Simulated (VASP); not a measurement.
# MgAlCu3Se4 (P-43m) in VASP: density of states with PBEsol

Aim: the density of states of MgAlCu3Se4 with PBEsol.

All numbers are computed with VASP 6.6.1; they aren't measurements. Logs are shortened: lines on timing, memory, paths and dates and some standing lists are left out, and cuts for length are marked.

## (1) The crystal as given

Symmetry: P-43m, No. 215, cubic system. The conventional cell has a = 5.785 Å, b = 5.785 Å, c = 5.785 Å, α = 90.00°, β = 90.00°, γ = 90.00°. Mg (site symmetry -43m) is surrounded by 4 Se at 2.59 Å. Al (site symmetry -43m) has 4 Se at 2.42 Å as nearest neighbours. Cu (site symmetry -42m) is surrounded by 4 Se at 2.48 Å. Se (site symmetry 3m) has 1 Al at 2.42 Å and 3 Cu at 2.48 Å and 1 Mg at 2.59 Å as nearest neighbours.

The cell comes from a database or a generator and needn't be the stable form of this composition.

## (2) Density of states, PBEsol

Contents of POSCAR:

```
MgAlCu3Se4
1.0
    5.7855000000      0.0000000000      0.0000000000
    0.0000000000      5.7855000000      0.0000000000
    0.0000000000      0.0000000000      5.7855000000
Mg Al Cu Se
1 1 3 4
Direct
    0.5000000000      0.5000000000      0.5000000000
    0.0000000000      0.0000000000      0.0000000000
    0.0000000000      0.5000000000      0.0000000000
    0.0000000000      0.0000000000      0.5000000000
    0.5000000000      0.0000000000      0.0000000000
    0.2419500000      0.2419500000      0.2419500000
    0.7580500000      0.7580500000      0.2419500000
    0.2419500000      0.7580500000      0.7580500000
    0.7580500000      0.2419500000      0.7580500000
```

Contents of INCAR.step1:

```
ALGO = Fast ; EDIFF = 1E-7
ENCUT = 520 ; GGA = PS
ISIF = 2 ; ISMEAR = -1
LASPH = T ; LCHARG = T
LMAXMIX = 4 ; LREAL = F
LWAVE = F ; NBANDS = 41
NELM = 100 ; PREC = Accurate
SIGMA = 0.05
```

Contents of KPOINTS.step1:

```
k-points
0
Gamma
  4 4 4
```

Contents of INCAR.step2:

```
ALGO = Fast ; EDIFF = 1E-7
ENCUT = 520 ; GGA = PS
ICHARG = 11 ; ISIF = 2
ISMEAR = -5 ; LASPH = T
LCHARG = F ; LMAXMIX = 4
LORBIT = 11 ; LREAL = F
LWAVE = F ; NEDOS = 1001
NELM = 100 ; PREC = Accurate
SIGMA = 0.05
```

Contents of KPOINTS.step2:

```
k-points
0
Gamma
  6 6 6
```

Potentials or basis: VASP PAW PBE potentials, release 64 (Mg, Al, Cu, Se).

Command:

```sh
cat potpaw_PBE.64/Mg/POTCAR potpaw_PBE.64/Al/POTCAR potpaw_PBE.64/Cu/POTCAR potpaw_PBE.64/Se/POTCAR > POTCAR
cp INCAR.step1 INCAR
cp KPOINTS.step1 KPOINTS
mpirun -np 1 vasp_std > vasp.out
cp INCAR.step2 INCAR
cp KPOINTS.step2 KPOINTS
mpirun -np 1 vasp_std > vasp.out
```

OUTCAR:

```text
EDIFF = 1E-7
   ENCUT = 520
   GGA = PS
   ICHARG = 11
   ISIF = 2
   ISMEAR = -5
   LASPH = T
   LORBIT = 11
   LREAL = F
   NELM = 100
   PREC = Accurate

 ion  position               nearest neighbor table
   1  0.500  0.500  0.500-   6 2.59   7 2.59   8 2.59   9 2.59
   2  0.000  0.000  0.000-   6 2.42   7 2.42   8 2.42   9 2.42   4 2.89   5 2.89   3 2.89   4 2.89
                             3 2.89   5 2.89
   3  0.000  0.500  0.000-   6 2.48   7 2.48   8 2.48   9 2.48   2 2.89   2 2.89
   4  0.000  0.000  0.500-   6 2.48   7 2.48   8 2.48   9 2.48   2 2.89   2 2.89
   5  0.500  0.000  0.000-   6 2.48   7 2.48   8 2.48   9 2.48   2 2.89   2 2.89
   6  0.242  0.242  0.242-   2 2.42   3 2.48   4 2.48   5 2.48   1 2.59
   7  0.758  0.758  0.242-   2 2.42   3 2.48   4 2.48   5 2.48   1 2.59
   8  0.242  0.758  0.758-   2 2.42   3 2.48   4 2.48   5 2.48   1 2.59
   9  0.758  0.242  0.758-   2 2.42   3 2.48   4 2.48   5 2.48   1 2.59

  LATTYP: Found a simple cubic cell.
 ALAT       =     5.7855000000

  Lattice vectors:

 A1 = (   5.7855000000,   0.0000000000,   0.0000000000)
 A2 = (   0.0000000000,   5.7855000000,   0.0000000000)
 A3 = (   0.0000000000,   0.0000000000,   5.7855000000)

Analysis of symmetry for initial positions (statically):
=====================================================================
 Subroutine PRICEL returns:
 Original cell was already a primitive cell.

 Routine SETGRP: Setting up the symmetry group for a
 simple cubic supercell.

 Subroutine GETGRP returns: Found 24 space group operations
 (whereof 24 operations were pure point group operations)
 out of a pool of 48 trial point group operations.

The static configuration has the point symmetry T_d .

Analysis of symmetry for dynamics (positions and initial velocities):
=====================================================================
 Subroutine PRICEL returns:
 Original cell was already a primitive cell.

 Routine SETGRP: Setting up the symmetry group for a
 simple cubic supercell.

 Subroutine GETGRP returns: Found 24 space group operations
 (whereof 24 operations were pure point group operations)
 out of a pool of 48 trial point group operations.

The dynamic configuration has the point symmetry T_d .

 Subroutine INISYM returns: Found 24 space group operations
 (whereof 24 operations are pure point group operations),
 and found     1 'primitive' translations

----------------------------------------------------------------------------------------

                                     Primitive cell

  volume of cell :     193.6523

  direct lattice vectors                    reciprocal lattice vectors
     5.785500000  0.000000000  0.000000000     0.172845908  0.000000000  0.000000000
     0.000000000  5.785500000  0.000000000     0.000000000  0.172845908  0.000000000
     0.000000000  0.000000000  5.785500000     0.000000000  0.000000000  0.172845908

  length of vectors
     5.785500000  5.785500000  5.785500000     0.172845908  0.172845908  0.172845908

  position of ions in fractional coordinates (direct lattice)
     0.500000000  0.500000000  0.500000000
     0.000000000  0.000000000  0.000000000
     0.000000000  0.500000000  0.000000000
     0.000000000  0.000000000  0.500000000
     0.500000000  0.000000000  0.000000000
     0.241950000  0.241950000  0.241950000
     0.758050000  0.758050000  0.241950000
     0.241950000  0.758050000  0.758050000
     0.758050000  0.241950000  0.758050000

  ion indices of the primitive-cell ions
   primitive index   ion index
                 1           1
                 2           2
                 3           3
                 4           4
                 5           5
                 6           6
                 7           7
                 8           8
                 9           9

----------------------------------------------------------------------------------------

 KPOINTS: k-points

Automatic generation of k-mesh.
 Grid dimensions read from file:
 generate k-points for:    6    6    6

 Generating k-lattice:

  Cartesian coordinates                     Fractional coordinates (reciprocal lattice)
     0.028807651  0.000000000  0.000000000     0.166666667  0.000000000  0.000000000
     0.000000000  0.028807651  0.000000000     0.000000000  0.166666667  0.000000000
     0.000000000  0.000000000  0.028807651     0.000000000  0.000000000  0.166666667

  Length of vectors
     0.028807651  0.028807651  0.028807651

  Shift w.r.t. Gamma in fractional coordinates (k-lattice)
     0.000000000  0.000000000  0.000000000

 TETIRR: Found    104 inequivalent tetrahedra from     1296

 Subroutine IBZKPT returns following result:
 ===========================================

 Found     20 irreducible k-points:

 Following reciprocal coordinates:
            Coordinates               Weight
  0.000000  0.000000  0.000000      1.000000
  0.166667  0.000000  0.000000      6.000000
  0.333333  0.000000  0.000000      6.000000
  0.500000  0.000000  0.000000      3.000000
  0.166667  0.166667  0.000000     12.000000
  0.333333  0.166667  0.000000     24.000000
[... 12 lines left out ...]
  0.500000  0.500000  0.333333      6.000000
  0.500000  0.500000  0.500000      1.000000
   k-points           NKPTS =     20   k-points in BZ     NKDIM =     20   number of bands    NBANDS=     37
   number of dos      NEDOS =   1001   number of ions     NIONS =      9
   total plane-waves  NPLWV = 110592
   dimension x,y,z NGX =    48 NGY =   48 NGZ =   48
   dimension x,y,z NGXF=    96 NGYF=   96 NGZF=   96
   ions per type =               1   1   3   4
   NGX,Y,Z   is equivalent  to a cutoff of  13.79, 13.79, 13.79 a.u.
   NGXF,Y,Z  is equivalent  to a cutoff of  27.59, 27.59, 27.59 a.u.
 SYSTEM =  unknown system
   PREC   = accura    normal or accurate (medium, high low for compatibility)
   ISTART =      0    job   : 0-new  1-cont  2-samecut
   ICHARG =     11    charge: 1-file 2-atom 10-const
   ISPIN  =      1    spin polarized calculation?
   LNONCOLLINEAR =      F non collinear calculations
   LSORBIT =      F    spin-orbit coupling
   LASPH  =      T    aspherical Exc in radial PAW
   ENCUT  =  520.0 eV  38.22 Ry    6.18 a.u.  10.76 10.76 10.76*2*pi/ulx,y,z
   NELM   =    100;   NELMIN=  2; NELMDL=  0     # of ELM steps
   EDIFF  = 0.1E-06   stopping-criterion for ELM
   LREAL  =      F    real-space projection
   EDIFFG = 0.1E-05   stopping-criterion for IOM
   NSW    =      0    number of steps for IOM
   IBRION =     -1    ionic relax: 0-MD 1-quasi-New 2-CG
   NFREE  =      0    steps in history (QN), initial steepest desc. (CG)
   ISIF   =      2    stress and relaxation
   ISYM   =      2    0-nonsym 1-usesym 2-fastsym
   POTIM  = 0.5000    time-step for ionic-motion
   TEBEG  =    0.0;   TEEND  =   0.0 temperature during run
   PSTRESS=    0.0 pullay stress
   NELECT =      62.0000    total number of electrons
   NUPDOWN=      -1.0000    fix difference up-down
   EMIN   =  10.00;   EMAX   =-10.00  energy-range for DOS
   EFERMI =   0.00;   METHOD = LEGACY
   ISMEAR =    -5;   SIGMA  =   0.05  broadening in eV -4-tet -1-fermi 0-gaus
   EFERMI_NEDOS =   21; number of points for ismear=-14 and -15
   IALGO  =     68    algorithm
   IMIX   =      4    mixing-type and parameters
     AMIX     =   0.40;   BMIX     =  1.00
     AMIX_MAG =   1.60;   BMIX_MAG =  1.00
  volume/ion in A,a.u.               =      21.52       145.20
  Fermi-wavevector in a.u.,A,eV,Ry     =   1.119948  2.116395 17.065561  1.254283
  Thomas-Fermi vector in A             =   2.256591
   LORBIT       =     11    0 simple, 1 ext, 2 COOP (PROOUT), +10 PAW based schemes
   GGA     = PS    functional components
   LHFCALC =     F    Hartree Fock is set to
   AEXX    =    0.0000 exact exchange contribution
   IVDW    =     0    specifies the selected vdW correction
   LEPSILON=     F    determine dielectric tensor
   LRPA    =     F    only Hartree local field effects (RPA)
 non-spin polarized calculation
 RMM-DIIS sequential band-by-band and
 Fermi weights with tetrahedron method with Bloechl corrections
  energy-cutoff  :      520.00
  volume of cell :      193.65
 maximum number of plane-waves:      5248
 NGX is ok and might be reduce to    48

 number of electron      61.9999978 magnetization

 Free energy of the ion-electron system (eV)
  ---------------------------------------------------
  ext. energy  EPLUGINS =         0.00000000
  ---------------------------------------------------
  free energy    TOTEN  =       -37.90060560 eV

  energy without entropy =      -37.90060560  energy(sigma->0) =      -37.90060560

 E-fermi :   3.7454     XC(G=0):  -9.4697

 val. band max:        3.7459023289   @ k =   0.0000   0.0000   0.0000
 cond. band min:       3.7428391874   @ k =   0.5000   0.5000   0.5000
 fundamental gap:     -0.0030631415
 Fermi energy:         3.7453634968

 k-point     1 :       0.0000    0.0000    0.0000
  band No.  band energies     occupation
      1     -10.5502      2.00000
      2      -9.4616      2.00000
      3      -9.4616      2.00000
      4      -9.4616      2.00000
      5      -3.4958      2.00000
      6      -1.5929      2.00000
[... 29 lines left out ...]
     36       5.5126      0.00000
     37       7.0578      0.00000

 k-point     2 :       0.1667    0.0000    0.0000
  band No.  band energies     occupation
      1     -10.4983      2.00000
      2      -9.5366      2.00000
      3      -9.4599      2.00000
      4      -9.4599      2.00000
      5      -3.3856      2.00000
      6      -1.5255      2.00000
[... 29 lines left out ...]
     36       5.8498      0.00000
     37       7.2157      0.00000

 k-point     3 :       0.3333    0.0000    0.0000
  band No.  band energies     occupation
      1     -10.3622      2.00000
      2      -9.7177      2.00000
      3      -9.4566      2.00000
      4      -9.4566      2.00000
      5      -3.1064      2.00000
      6      -1.5179      2.00000
[... 29 lines left out ...]
     36       6.7255      0.00000
     37       7.6030      0.00000

 k-point     4 :       0.5000    0.0000    0.0000
  band No.  band energies     occupation
      1     -10.2545      2.00000
      2      -9.8475      2.00000
      3      -9.4549      2.00000
      4      -9.4549      2.00000
      5      -2.9022      2.00000
      6      -1.7556      2.00000
[... 29 lines left out ...]
     36       7.5509      0.00000
     37       7.5885      0.00000
[... 523 lines left out ...]
      1     -10.0257      2.00000
      2      -9.7058      2.00000
      3      -9.6432      2.00000
      4      -9.6181      2.00000
      5      -3.2957      2.00000
      6      -1.9074      2.00000
[... 29 lines left out ...]
     36       7.2749      0.00000
     37       7.8273      0.00000

 k-point    19 :       0.5000    0.5000    0.3333
  band No.  band energies     occupation
      1      -9.9838      2.00000
      2      -9.6734      2.00000
      3      -9.6734      2.00000
      4      -9.6514      2.00000
      5      -3.3913      2.00000
      6      -2.0009      2.00000
[... 29 lines left out ...]
     36       7.6536      0.00000
     37       7.7062      0.00000

 k-point    20 :       0.5000    0.5000    0.5000
  band No.  band energies     occupation
      1      -9.9573      2.00000
      2      -9.6695      2.00000
      3      -9.6695      2.00000
      4      -9.6695      2.00000
      5      -3.5075      2.00000
      6      -2.0685      2.00000
[... 29 lines left out ...]
     36       7.6310      0.00000
     37       7.6314      0.00000

------------------------ aborting loop because EDIFF is reached ----------------------------------------

  FORCE on cell =-STRESS in cart. coord.  units (eV):
  Direction    XX          YY          ZZ          XY          YZ          ZX
  --------------------------------------------------------------------------------------
  -------------------------------------------------------------------------------------
  Total       -1.3965803     -1.3965803     -1.3965803     -0.0000000      0.0000000      0.0000000
  in kB      -11.5545705    -11.5545705    -11.5545705     -0.0000000      0.0000000      0.0000000
  external PRESSURE =     -11.5545705 kB  Pullay stress =       0.0000000 kB

 VOLUME and BASIS-vectors are now :
 -----------------------------------------------------------------------------
  energy-cutoff  :      520.00
  volume of cell :      193.65
      direct lattice vectors                 reciprocal lattice vectors
     5.785500000  0.000000000  0.000000000     0.172845908  0.000000000  0.000000000
     0.000000000  5.785500000  0.000000000     0.000000000  0.172845908  0.000000000
     0.000000000  0.000000000  5.785500000     0.000000000  0.000000000  0.172845908

 POSITION                                       TOTAL-FORCE (eV/Angst)
 -----------------------------------------------------------------------------------
      2.89275      2.89275      2.89275         0.000000     -0.000000      0.000000
      0.00000      0.00000      0.00000         0.000000     -0.000000      0.000000
      0.00000      2.89275      0.00000         0.000000     -0.000000      0.000000
      0.00000      0.00000      2.89275         0.000000     -0.000000      0.000000
      2.89275      0.00000      0.00000        -0.000000     -0.000000      0.000000
      1.39980      1.39980      1.39980        -0.056675     -0.056675     -0.056675
      4.38570      4.38570      1.39980         0.056675      0.056675     -0.056675
      1.39980      4.38570      4.38570        -0.056675      0.056675      0.056675
      4.38570      1.39980      4.38570         0.056675     -0.056675      0.056675
 -----------------------------------------------------------------------------------
    total drift:                                0.000000      0.000000      0.000000

  FREE ENERGIE OF THE ION-ELECTRON SYSTEM (eV)
  ---------------------------------------------------
  free  energy   TOTEN  =       -37.9006056033 eV

  energy  without entropy=      -37.9006056033  energy(sigma->0) =      -37.90060560

 total charge

# of ion       s       p       d       tot
------------------------------------------
    1        0.161   0.116   0.030   0.306
    2        0.349   0.327   0.000   0.676
    3        0.358   0.320   9.277   9.955
    4        0.358   0.320   9.277   9.955
    5        0.358   0.320   9.277   9.955
    6        1.432   2.417   0.045   3.894
    7        1.432   2.417   0.045   3.894
    8        1.432   2.417   0.045   3.894
    9        1.432   2.417   0.045   3.894
--------------------------------------------------
tot          7.311  11.069  28.041  46.422
```

It took 5 min on 1 thread of Intel Xeon Platinum 8488C (Sapphire Rapids), shared host; peak memory 0.38 GiB.

What came out:

```yaml
Valence_electrons_inside_the_program's_atomic_spheres: Mg 0.31; Al 0.68; Cu 9.96; Se 3.89
```

States per cell in windows of 1 eV (zero at the Fermi level; states under -8 eV left out):
| from (eV) | total | Cu3_d | Cu5_d | Cu4_d | Se6_p | Se7_p | Se8_p |
| --- | --- | --- | --- | --- | --- | --- | --- |
| -8.0 | 0.21 | 0.00 | 0.00 | 0.00 | 0.01 | 0.01 | 0.01 |
| -7.0 | 1.73 | 0.02 | 0.02 | 0.02 | 0.10 | 0.10 | 0.10 |
| -6.0 | 5.45 | 0.06 | 0.06 | 0.06 | 0.41 | 0.41 | 0.41 |
| -5.0 | 5.99 | 0.23 | 0.23 | 0.23 | 0.51 | 0.51 | 0.51 |
| -4.0 | 9.76 | 1.13 | 1.13 | 1.13 | 0.76 | 0.76 | 0.76 |
| -3.0 | 11.38 | 3.36 | 3.36 | 3.36 | 0.03 | 0.03 | 0.03 |
| -2.0 | 13.43 | 3.49 | 3.49 | 3.49 | 0.21 | 0.21 | 0.21 |
| -1.0 | 6.04 | 1.08 | 1.08 | 1.08 | 0.31 | 0.31 | 0.31 |
| 0.0 | 0.47 | 0.01 | 0.01 | 0.01 | 0.01 | 0.01 | 0.01 |
| 1.0 | 1.60 | 0.03 | 0.03 | 0.03 | 0.04 | 0.04 | 0.04 |
| 2.0 | 3.67 | 0.07 | 0.07 | 0.07 | 0.07 | 0.07 | 0.07 |
| 3.0 | 4.55 | 0.08 | 0.08 | 0.08 | 0.11 | 0.11 | 0.11 |
| 4.0 | 1.73 | 0.03 | 0.03 | 0.03 | 0.05 | 0.05 | 0.05 |

Caveat: the PAW data sets were made with another functional, which shifts forces and pressure a little; the run has no spin polarisation; tetrahedron occupations give inexact forces and stress in metals.
